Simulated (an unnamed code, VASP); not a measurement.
CsMg3: VASP beside the unnamed code

Contents of INCAR:

```
ALGO = Normal ; EDIFF = 1E-7
ENCUT = 520 ; GGA = PE
ISIF = 2 ; ISMEAR = -1
LASPH = True ; LCHARG = True
LELF = True ; LREAL = False
LVHAR = True ; LWAVE = False
NELM = 60 ; PREC = Accurate
SIGMA = 0.05
```

File KPOINTS:

```
k-points
0
Gamma
  5 5 3
```

POSCAR

```
CsMg3
1.0
    3.9027081600      0.0000000000      0.0000000000
    0.0000000000      5.0967872800      0.0000000000
    0.0000000000      0.0000000000      8.4345170000
Cs Mg
1 3
Direct
    0.5000000000      0.0000000000      0.1375930000
    0.5000000000      0.5000000000      0.7490380000
    0.0000000000      0.5000000000      0.4491800000
    0.0000000000      0.0000000000      0.6641890000
```

File input.yaml:

```yaml
crystal:
  lattice:
    - [3.90270816, 0.0, 0.0]
    - [0.0, 5.09678728, 0.0]
    - [0.0, 0.0, 8.434517]
  atoms:
    - { symbol: Cs, position: [0.5, 0.0, 0.137593] }
    - { symbol: Mg, position: [0.5, 0.5, 0.749038] }
    - { symbol: Mg, position: [0.0, 0.5, 0.44918] }
    - { symbol: Mg, position: [0.0, 0.0, 0.664189] }
hamiltonian:
  xc: pbe
  pseudopotentials: { kind: paw }
kpoints:
  mp_grid: { grid: [5, 5, 3] }
scf:
  occupations: { method: fermi_dirac, width: 0.05 }
output:
  forces: true
  stress: true
  eigenvalues: true
  write_density: true
  write_potential: true
  elf: true
  volumetric_format: npy
```

Change from the starting cell: strain = 0.04.

Alike in both runs: task single point; functional PBE; k mesh 5 × 5 × 3; occupations fermi-dirac, width 0.05 eV; no spin polarisation.

|  | VASP | unnamed code |
| --- | --- | --- |
| version | VASP 6.6.1 | unnamed code |
| potentials or method | VASP PAW PBE potentials, release 64 (Cs_sv, Mg) | unnamed-code PAW |
| plane-wave cutoff (eV) | 520 | 420 |
| valence electrons in the cell | 15 | 39 |

The unnamed code gave:

| Property | Result |
| --- | --- |
| gap on the k mesh at the Fermi level (eV) | none |
| pressure (GPa) | -1.0 |
| largest component of the traceless stress (GPa) | 0.83 |
| rms of the force components (eV/Å) | 0.057 |

Q: Estimate VASP's values.

A: gap on the k mesh at the Fermi level (eV): none; pressure (GPa): -1.0; largest component of the traceless stress (GPa): 0.82; rms of the force components (eV/Å): 0.060.

Atom by atom the forces differ by 0.003 eV/Å (rms over components). A gap of «none» marks a metal or a gap that the smearing closes. The two sets of potentials don't hold the same shells in valence.

The runs have no spin-orbit coupling, so splittings on Cs are missing.

Run times:

- unnamed code: 5.2 s of wall time on 2 threads of an Arm Neoverse V1, started by `dft run input.yaml --threads 2 --pin off --max-ram 5632MiB --backend cpu --events-out ev --progress --plain --runs-dir out`.

Each time is that of a single run on a host shared with other jobs, which can slow it. A run may also have computed things that aren't shown. The unnamed code was a development build.
